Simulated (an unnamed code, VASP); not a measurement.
# CdS in two plane-wave programs

One calculation is typed for both programs; each brings its own data sets and cutoff. How far apart do they land?

Calculated with the unnamed code; plane waves, with VASP 6.6.1 beside it; band structure at PBE, band structure at r2SCAN and band structure at r2SCAN, spin-orbit coupling.

### Step 1. Set-up

It takes space group Fm-3m (No. 225, cubic). Conventional cell: a = 5.506 Å, b = 5.506 Å, c = 5.506 Å, α = 90.00°, β = 90.00°, γ = 90.00°. Cd has 6 S at 2.75 Å nearest. Nearest to S lie 6 Cd at 2.75 Å. Farther neighbours and most contacts between anions are not listed.

Structure file:

```cif
data_structure
_symmetry_space_group_name_H-M 'P 1'
_symmetry_Int_Tables_number 1
_cell_length_a 3.8937
_cell_length_b 3.8937
_cell_length_c 3.8937
_cell_angle_alpha 60.000
_cell_angle_beta 60.000
_cell_angle_gamma 60.000
_cell_volume 41.74
loop_
_atom_site_label
_atom_site_type_symbol
_atom_site_fract_x
_atom_site_fract_y
_atom_site_fract_z
_atom_site_occupancy
Cd1 Cd 0.00000 0.00000 0.00000 1
S2 S 0.50000 0.50000 0.50000 1
```

### Step 2. VASP: band structure, PBE

Levels along a path test the potential and the projectors away from the mesh points.

Lines of VASP's logs that name or quote its potential files are left out.

File INCAR:

```
SYSTEM = CdS
PREC = Accurate
ENCUT = 350
EDIFF = 1E-06
NELM = 100
ISMEAR = 0
SIGMA = 0.03
LREAL = .FALSE.
ALGO = Normal
GGA = PE
NBANDS = 21
LORBIT = 11
LWAVE = .FALSE.
LCHARG = .FALSE.
KPAR = 4
LASPH = .TRUE.
```

File POSCAR:

```
CdS
1.0
    0.0000000000      2.7532440000      2.7532440000
    2.7532440000      0.0000000000      2.7532440000
    2.7532440000      2.7532440000      0.0000000000
Cd S
1 1
Direct
    0.0000000000      0.0000000000      0.0000000000
    0.5000000000      0.5000000000      0.5000000000
```

File KPOINTS:

```
Automatic mesh
0
Gamma
6 6 6
0 0 0
```

File KPOINTS_OPT:

```
Line mode
10
Line-mode
Reciprocal
  0.00000000   0.00000000   0.00000000 GAMMA
  0.50000000   0.00000000   0.50000000 X

  0.50000000   0.00000000   0.50000000 X
  0.50000000   0.25000000   0.75000000 W

  0.50000000   0.25000000   0.75000000 W
  0.37500000   0.37500000   0.75000000 K

  0.37500000   0.37500000   0.75000000 K
  0.00000000   0.00000000   0.00000000 GAMMA

  0.00000000   0.00000000   0.00000000 GAMMA
  0.50000000   0.50000000   0.50000000 L

  0.50000000   0.50000000   0.50000000 L
  0.62500000   0.25000000   0.62500000 U

  0.62500000   0.25000000   0.62500000 U
  0.50000000   0.25000000   0.75000000 W

  0.50000000   0.25000000   0.75000000 W
  0.50000000   0.50000000   0.50000000 L

  0.50000000   0.50000000   0.50000000 L
  0.37500000   0.37500000   0.75000000 K

  0.62500000   0.25000000   0.62500000 U
  0.50000000   0.00000000   0.50000000 X
```

The projector-augmented-wave data sets are Cd and S (PBE family, release 64).

On the command line:

```console
$ mpirun -np 4 vasp_std
```

Numbers of over 12 decimals in the logs are rounded to 6 here.

Log:

```text
[banner, memory and clock lines left out]
running    4 mpi-ranks, on    1 nodes
 distrk:  each k-point on    1 cores,    4 groups
 distr:  one band on    1 cores,    1 groups

 POSCAR found type information on POSCAR CdS
 POSCAR found :  2 types and       2 ions
 LDA part: xc-table for (Slater+PW92), standard interpolation
 POSCAR, INCAR and KPOINTS ok, starting setup
 FFT: planning ... GRIDC
 FFT: planning ... GRID_SOFT
 FFT: planning ... GRID
 WAVECAR not read
 entering main loop
       N       E                     dE             d eps       ncg     rms          rms(c)
DAV:   1     0.895774550139E+02    0.89577E+02   -0.71414E+03   712   0.585E+02
DAV:   2    -0.313183398886E+01   -0.92709E+02   -0.86148E+02   785   0.184E+02
DAV:   3    -0.644432415368E+01   -0.33125E+01   -0.32954E+01   792   0.362E+01
DAV:   4    -0.645682343715E+01   -0.12499E-01   -0.12498E-01   742   0.221E+00
DAV:   5    -0.645689032311E+01   -0.66886E-04   -0.66886E-04   805   0.155E-01    0.730E+00
DAV:   6    -0.589514187221E+01    0.56175E+00   -0.53335E-01   847   0.848E+00    0.625E+00
DAV:   7    -0.586800321143E+01    0.27139E-01   -0.14677E-01   788   0.215E+00    0.318E+00
DAV:   8    -0.586629012595E+01    0.17131E-02   -0.14690E-02   742   0.113E+00    0.281E-01
DAV:   9    -0.586618174861E+01    0.10838E-03   -0.84277E-04   820   0.356E-01    0.598E-02
DAV:  10    -0.586623602404E+01   -0.54275E-04   -0.15397E-04   752   0.109E-01    0.552E-02
DAV:  11    -0.586625565482E+01   -0.19631E-04   -0.35734E-05   777   0.398E-02    0.163E-02
DAV:  12    -0.586625509992E+01    0.55491E-06   -0.97536E-07   668   0.567E-03
   1 F= -.58662551E+01 E0= -.58662551E+01  d E =-.543561E-10
 Start KPOINTS_OPT (optional k-point list driver)
k-point batch [1-16\100]
       N       E                     dE             ncg
DAV:   1     0.591665773155E+03   -0.52072E+04      696
DAV:   2    -0.941935179079E+03   -0.15336E+04      752
DAV:   3    -0.996039818194E+03   -0.54105E+02      810
DAV:   4    -0.996221203898E+03   -0.18139E+00      792
DAV:   5    -0.996222180467E+03   -0.97657E-03      816
DAV:   6    -0.996222188089E+03   -0.76225E-05      816
DAV:   7    -0.996222188154E+03   -0.64794E-07      649
[...]
k-point batch [97-100\100]
       N       E                     dE             ncg
DAV:   1     0.660414183535E+04   -0.21551E+04      192
DAV:   2     0.626476091726E+04   -0.33938E+03      199
DAV:   3     0.625355718315E+04   -0.11204E+02      208
DAV:   4     0.625351931961E+04   -0.37864E-01      198
DAV:   5     0.625351909290E+04   -0.22671E-03      198
DAV:   6     0.625351909088E+04   -0.20160E-05      217
DAV:   7     0.625351909086E+04   -0.18058E-07      161
```

Parts of OUTCAR (step 2):

```text
ion  position               nearest neighbor table
   1  0.000  0.000  0.000-   2 2.75   2 2.75   2 2.75   2 2.75   2 2.75   2 2.75
   2  0.500  0.500  0.500-   1 2.75   1 2.75   1 2.75   1 2.75   1 2.75   1 2.75

  LATTYP: Found a face centered cubic cell.
 ALAT       =     5.5064880000

 Subroutine GETGRP returns: Found 48 space group operations
 (whereof 48 operations were pure point group operations)

The static configuration has the point symmetry O_h .

 Found     16 irreducible k-points:

   k-points           NKPTS =     16   k-points in BZ     NKDIM =     16   number of bands    NBANDS=     21

   dimension x,y,z NGX =    24 NGY =   24 NGZ =   24
   dimension x,y,z NGXF=    48 NGYF=   48 NGZF=   48

   ENCUT  =  350.0 eV  25.72 Ry    5.07 a.u.   5.94  5.94  5.94*2*pi/ulx,y,z

   NELECT =      18.0000    total number of electrons

 k-points in reciprocal lattice and weights: Automatic mesh
   0.00000000  0.00000000  0.00000000       0.005
   0.16666667  0.00000000  0.00000000       0.037
   0.33333333  0.00000000  0.00000000       0.037
   0.50000000  0.00000000  0.00000000       0.019
   0.16666667  0.16666667  0.00000000       0.028
   0.33333333  0.16666667  0.00000000       0.111
   0.50000000  0.16666667  0.00000000       0.111
  -0.33333333  0.16666667  0.00000000       0.111
  -0.16666667  0.16666667  0.00000000       0.056
[...]
-0.33333333  0.33333333  0.16666667       0.111
  -0.33333333  0.50000000  0.16666667       0.056

 average (electrostatic) potential at core
       1 -38.1178       2 -87.7444

 E-fermi :   2.8448

 k-point     1 :       0.0000    0.0000    0.0000
  band No.  band energies     occupation
    ...
      5      -4.8478      2.00000
      6      -4.8478      2.00000
      7       2.0235      2.00000
      8       2.0235      2.00000
      9       2.0235      2.00000
     10       3.5463      0.00000
     11      11.9525      0.00000
     12      11.9525      0.00000
     13      11.9525      0.00000
     14      14.0303      0.00000
    ...

 k-point     2 :       0.1667    0.0000    0.0000
  band No.  band energies     occupation
    ...
      5      -4.8005      2.00000
      6      -4.8005      2.00000
      7       0.3544      2.00000
      8       2.1810      2.00000
      9       2.1810      2.00000
     10       5.1863      0.00000
     11      10.2552      0.00000
     12      11.1632      0.00000
     13      11.1632      0.00000
     14      13.0123      0.00000
    ...

 k-point     3 :       0.3333    0.0000    0.0000
  band No.  band energies     occupation
    ...
      5      -4.7035      2.00000
      6      -4.7035      2.00000
      7      -1.3655      2.00000
      8       2.5258      2.00000
      9       2.5258      2.00000
     10       6.3118      0.00000
     11       9.2694      0.00000
     12       9.3649      0.00000
     13       9.3649      0.00000
     14      13.8022      0.00000
    ...

  Total       -0.1366212     -0.1366212     -0.1366212     -0.0000000      0.0000000     -0.0000000
  in kB       -5.2440228     -5.2440228     -5.2440228     -0.0000000      0.0000000     -0.0000000
  external PRESSURE =      -5.2440228 kB  Pullay stress =       0.0000000 kB

  energy-cutoff  :      350.00
  volume of cell :       41.74
      direct lattice vectors                 reciprocal lattice vectors
     0.000000000  2.753244000  2.753244000    -0.181603955  0.181603955  0.181603955
     2.753244000  0.000000000  2.753244000     0.181603955 -0.181603955  0.181603955
     2.753244000  2.753244000  0.000000000     0.181603955  0.181603955 -0.181603955

 POSITION                                       TOTAL-FORCE (eV/Angst)
 -----------------------------------------------------------------------------------
      0.00000      0.00000      0.00000         0.000000     -0.000000     -0.000000
      2.75324      2.75324      2.75324        -0.000000      0.000000      0.000000
 -----------------------------------------------------------------------------------
    total drift:                                0.000000     -0.000000     -0.000000

  FREE ENERGIE OF THE ION-ELECTRON SYSTEM (eV)
  ---------------------------------------------------
  free  energy   TOTEN  =        -5.8662550999 eV

  energy  without entropy=       -5.8662550999  energy(sigma->0) =       -5.86625510

 total charge
# of ion       s       p       d       tot
------------------------------------------
    1        0.371   0.239   9.569  10.179
    2        1.340   2.366   0.000   3.705
--------------------------------------------------
tot          1.711   2.604   9.569  13.884

[... 3 further parts left out ...]
```

The run ends at a pressure of -0.52 GPa.

### Step 3. The unnamed code: band structure, PBE

The unnamed code runs on its default PAW (the set named soft_2) files.

The same cell, functional, mesh and smearing now go to the unnamed code, which takes its cutoff from its data sets.

File input.yaml:

```yaml
crystal:
  lattice:
    - [0.0, 2.753244, 2.753244]
    - [2.753244, 0.0, 2.753244]
    - [2.753244, 2.753244, 0.0]
  atoms:
    - { symbol: Cd, position: [0.0, 0.0, 0.0] }
    - { symbol: S, position: [0.5, 0.5, 0.5] }
hamiltonian:
  xc: pbe
  pseudopotentials: { kind: paw }
kpoints:
  mp_grid: { grid: [6, 6, 6] }
  band_path:
    path:
      - [0.0, 0.0, 0.0]
      - [0.16667, 0.0, 0.16667]
      - [0.33333, 0.0, 0.33333]
      - [0.5, 0.0, 0.5]
      - [0.5, 0.08333, 0.58333]
      - [0.5, 0.19444, 0.69444]
      - [0.5, 0.25, 0.75]
      - [0.45833, 0.29167, 0.75]
      - [0.40278, 0.34722, 0.75]
      - [0.375, 0.375, 0.75]
      - [0.20833, 0.20833, 0.41667]
      - [0.08333, 0.08333, 0.16667]
      - [0.0, 0.0, 0.0]
      - [0.22222, 0.22222, 0.22222]
      - [0.38889, 0.38889, 0.38889]
      - [0.51389, 0.47222, 0.51389]
      - [0.55556, 0.38889, 0.55556]
      - [0.61111, 0.27778, 0.61111]
      - [0.61111, 0.25, 0.63889]
      - [0.56944, 0.25, 0.68056]
      - [0.51389, 0.25, 0.73611]
      - [0.5, 0.27778, 0.72222]
      - [0.5, 0.38889, 0.61111]
      - [0.5, 0.47222, 0.52778]
      - [0.48611, 0.48611, 0.52778]
      - [0.43056, 0.43056, 0.63889]
      - [0.38889, 0.38889, 0.72222]
      - [0.59722, 0.19444, 0.59722]
      - [0.55556, 0.11111, 0.55556]
      - [0.5, 0.0, 0.5]
    npoints: 1
scf:
  occupations: { method: gaussian, width: 0.03 }
  n_extra_bands: 7
output:
  forces: true
  stress: true
  eigenvalues: true
```

On the command line:

```console
$ dft run input.yaml --threads 2 --pin off --max-ram 4608MiB --backend cpu --events-out ev --progress --plain --runs-dir out
```

Log:

```text
scf.n_extra_bands = 7 over 13 filled bands (N_el = 26.0): the run solves 20 bands
Engine: dft, aarch64-unknown-linux-gnu
Pseudopotentials: kind: paw
Pseudopotential: Cd, paw, valence charge 20, recommended cutoff 420 eV (normal), Cd.paw
Pseudopotential: S, paw, valence charge 6, recommended cutoff 420 eV (normal), S.paw
Functional definition: PBE
  parameter kappa = 0.804
  parameter beta = 0.066725
  exchange = pbe_x(kappa = kappa, mu = beta*pi^2/3)
  correlation = pbe_c(beta = beta)
Crystal: 2 atoms, lattice volume = 41.741 Å³
Basis set: ecut = 420 eV, 869 PW (Γ), exchange–correlation on 54×54×54 points (8 copies of the dense FFT grid, shifted against one another)
Bands: 20, of which v1, the nominal top of the filled ones, is band 13 counted from 1 (12 counted from 0)
Symmetry: 48 space group operations
Space group: Fm-3m (ITA 225), of the structure as read, at distance tolerance 3.5e-5 Å
k-points: 16 of 216
Non-local potential: Cd, projectors of the file, l = 0: 3, l = 1: 2, l = 2: 2, l = 3: 1
Non-local potential: S, projectors of the file, l = 0: 2, l = 1: 2, l = 2: 2
PAW form: soft (Blöchl's): semilocal exchange-correlation on the pseudo side does not see the compensation charge
PAW one-centre angular grid: Cd, 590 points (default); XC on 64 Gauss nodes
PAW one-centre angular grid: S, 110 points (default); XC on 64 Gauss nodes
Initial density: superposition of atomic densities (neutral atoms: chi_scale 0, normalization atom), corrected by the library's trained network
Initial wavefunctions: pseudopotential atomic-orbital guess
Functional: x = pbe(κ = 0.804, μ = 0.219515), c = pbe(β = 0.066725)
SCF iter   1: F=—  HF=-9157.551258 eV  |F-HF|=—  |Δ(HF+E_count)|=         —  Δρ=1.30e-3  dr2=9.86e-4  ethr=1.77e-3  ⟨swp⟩=4.9  Hψ=1489  notcnv=0  defer=1
preconditioner: auto → none  [insulator: Δε(μ)=0.277 eV  Ē_g=15.087 eV  σ=0.030 eV  W_gap=1.00  n_scr=14 (ndim 8)  ℏωp=24.4 eV  f_vac=0.007  D(μ)=0.00/eV (n_scr^D=0)  ε∞_Penn≈3.6]
SCF iter   2: F=—  HF=-9157.551846 eV  |F-HF|=—  |Δ(HF+E_count)|=   5.87e-4  Δρ=5.28e-4  dr2=1.19e-4  ethr=3.79e-6  ⟨swp⟩=2.2  Hψ=600  notcnv=0  defer=28
SCF iter   3: F=—  HF=-9157.551857 eV  |F-HF|=—  |Δ(HF+E_count)|=   1.11e-5  Δρ=2.21e-4  dr2=1.58e-5  ethr=4.58e-7  ⟨swp⟩=2.3  Hψ=402  notcnv=0  defer=28
SCF iter   4: F=—  HF=-9157.551884 eV  |F-HF|=—  |Δ(HF+E_count)|=   2.77e-5  Δρ=1.10e-4  dr2=3.29e-6  ethr=6.09e-8  ⟨swp⟩=2.0  Hψ=392  notcnv=0  defer=28
SCF iter   5: F=—  HF=-9157.551885 eV  |F-HF|=—  |Δ(HF+E_count)|=   7.54e-7  Δρ=1.76e-5  dr2=1.02e-7  ethr=1.27e-8  ⟨swp⟩=2.5  Hψ=497  notcnv=0  defer=28
SCF iter   6: F=-9157.551885 eV  HF=-9157.551885 eV  |F-HF|=8.53e-9  |Δ(HF+E_count)|=   5.82e-8  Δρ=4.87e-6  dr2=1.26e-8  ethr=3.85e-10  ⟨swp⟩=8.1  Hψ=1446  notcnv=0
SCF 1 converged in 6 iterations: F = -9157.551885 eV  dr2 = 1.26e-8
  greatest PAW one-centre occupation: 1.000 electrons in one spin orbital (limit 2), on the Cd atom at site 0 (counted from 0), in its partial waves of l = 0
NSCF: frozen V_eff on 30 k-points
SCF converged after 6 iterations
Free energy (F): -9157.551885 eV
Harris-Foulkes:  -9157.551885 eV  (|F-HF|=8.53e-9)
Internal energy: -9157.551885 eV  (E = F + TS)
E sigma→0 (E₀):  -9157.551885 eV
Fermi energy:    9.509045 eV
--- Per-component energies (eV) ---
  E_band       = -446.952366
  E_kinetic    = 610.961930
  E_local      = -3570.065410  (includes V_loc(G=0)·N_el)
  E_nonlocal   = 63.100770
  E_hartree    = 1652.197657
  E_xc         = -273.347143
  E_vxc        = -308.425268  (∫ρ·V_xc dr)
  E_paw        = -4684.712388  (= ΣΔE_a)
  E_vpaw       = -546.920242  (= ΣTr[D̂ρ^β])
  E_aug_tail   = 0.000016  (compensation charges beyond the density's cutoff)
  E_ewald      = -2955.687317
  E_smearing   = -0.000000  (= −TS)
  E_closure    = -0.000000  (closes the sum)
  Σ components = -9157.551885   (vs F -9157.551885, Δ=0.00e0)
--- Forces (eV/Å), atoms counted from 1 ---
  atom   1  Cd    -0.00000000     0.00000000    -0.00000000
  atom   2  S      0.00000000    -0.00000000     0.00000000
  max |Σ_I F_I| component: 2.89e-30 eV/Å
--- Stress (GPa, compression-positive) ---
       -0.421316      -0.000000       0.000000
        0.000000      -0.421316      -0.000000
       -0.000000      -0.000000      -0.421316
  P = ⅓ Tr σ = -0.4213 GPa (-4.213 kbar)
--- Band table (eV; the first three rows and the last of 16) ---
  k-point 0: bands = [... 9 lower, 1.7994, 8.6638, 8.6638, 8.6638, 10.2142, 18.5505, 18.5505, 18.5505, ... 3 higher]
  k-point 1: bands = [... 9 lower, 1.8465, 7.0070, 8.8255, 8.8255, 11.8491, 16.8641, 17.7788, 17.7788, ... 3 higher]
  k-point 2: bands = [... 9 lower, 1.9433, 5.2938, 9.1788, 9.1788, 12.9661, 15.9099, 15.9903, 15.9903, ... 3 higher]
  k-point 15: bands = [... 9 lower, 2.5585, 5.7819, 6.7112, 6.7859, 11.7463, 16.1659, 17.2527, 17.9194, ... 3 higher]
```

Elapsed: 1.6 s, on 2 threads of Arm Neoverse N1, shared host; peak memory 0.26 GiB.

In the SCF lines HF is the Harris–Foulkes energy and dr2 the Hartree energy of the density residual, in eV; the loop may stop once dr2 is under the threshold and the program's other checks hold. Hψ counts applications of the Hamiltonian.

### Step 4. Differences

Known differences besides the PAW data sets themselves: the data sets hold 26 valence electrons in the unnamed code (default PAW (the set named soft_2) files) and 18 in VASP; the cutoff is 420 eV in the unnamed code and 350 eV in VASP. Total energies have different zeros and are not compared.

The two programs side by side:

| quantity | unnamed code | VASP | difference |
| --- | --- | --- | --- |
| pressure (GPa) | -0.42 | -0.52 | +0.10 |
| gap over the path points (eV) | 0.254 | 0.237 | +0.017 |

Levels at points of the path, from each program's valence-band top (eV; 4 filled, then empty):

| k (reciprocal lattice) | unnamed code | VASP |
| --- | --- | --- |
| 0.000 0.000 0.000 | -7.58 -0.72 -0.72 -0.72 0.83 9.17 9.17 | -7.58 -0.70 -0.70 -0.70 0.82 9.22 9.22 |
| 0.167 0.000 0.167 | -7.53 -2.07 -1.02 -1.02 3.00 6.93 7.69 | -7.53 -2.07 -1.01 -1.01 2.99 6.95 7.74 |
| 0.333 0.000 0.333 | -7.41 -3.19 -1.70 -1.70 1.65 6.46 7.88 | -7.40 -3.20 -1.70 -1.70 1.64 6.48 7.88 |
| 0.500 0.000 0.500 | -6.68 -4.10 -2.06 -2.06 0.25 6.05 9.70 | -6.67 -4.11 -2.06 -2.06 0.24 6.07 9.73 |
| 0.500 0.083 0.583 | -6.74 -3.97 -2.34 -2.21 0.94 6.24 9.36 | -6.73 -3.98 -2.34 -2.21 0.93 6.26 9.40 |
| 0.500 0.194 0.694 | -6.84 -3.44 -2.76 -2.74 2.84 7.03 7.28 | -6.83 -3.45 -2.76 -2.74 2.83 7.07 7.29 |
| 0.500 0.250 0.750 | -6.86 -3.10 -3.10 -2.79 3.35 6.67 7.60 | -6.85 -3.11 -3.11 -2.80 3.34 6.68 7.65 |
| 0.458 0.292 0.750 | -6.88 -3.33 -3.21 -2.30 3.04 6.71 7.51 | -6.88 -3.34 -3.22 -2.31 3.03 6.74 7.55 |
| 0.403 0.347 0.750 | -6.94 -3.50 -3.40 -1.50 2.25 6.58 8.44 | -6.93 -3.51 -3.41 -1.50 2.24 6.62 8.46 |
| 0.375 0.375 0.750 | -6.95 -3.52 -3.43 -1.35 2.10 6.56 8.54 | -6.94 -3.53 -3.43 -1.35 2.08 6.59 8.60 |

Among the levels compared (up to four filled and three empty ones at each point), filled levels agree within 14 meV and empty ones within 56 meV. The unnamed code's pressure holds a Pulay correction of 0.04 GPa; VASP's holds none.

### Step 5. Further runs

An all-electron run, which needs no data sets, serves as referee.

| run | difference in gap over the path points (eV) |
| --- | --- |
| as above | 0.017 |
| unnamed code's all-electron LAPW method | 0.018 |

The further unnamed-code run took 7.2 s on 2 threads of Arm Neoverse N1, shared host.

(Part 1 of 2 ends here.)

[Lines on the potential files, build, host, timing and source positions are cut from VASP's logs without a mark.]

[Logs are printed without paths, hosts, clocks, repeated set-up lines and the standing remarks that a program may print on its own settings, such as how far it seeks lower states.]

[Hosts, paths, dates, database ids (printed as entryN), source tags and the programs' standing remarks are cut or masked in the printed files.]
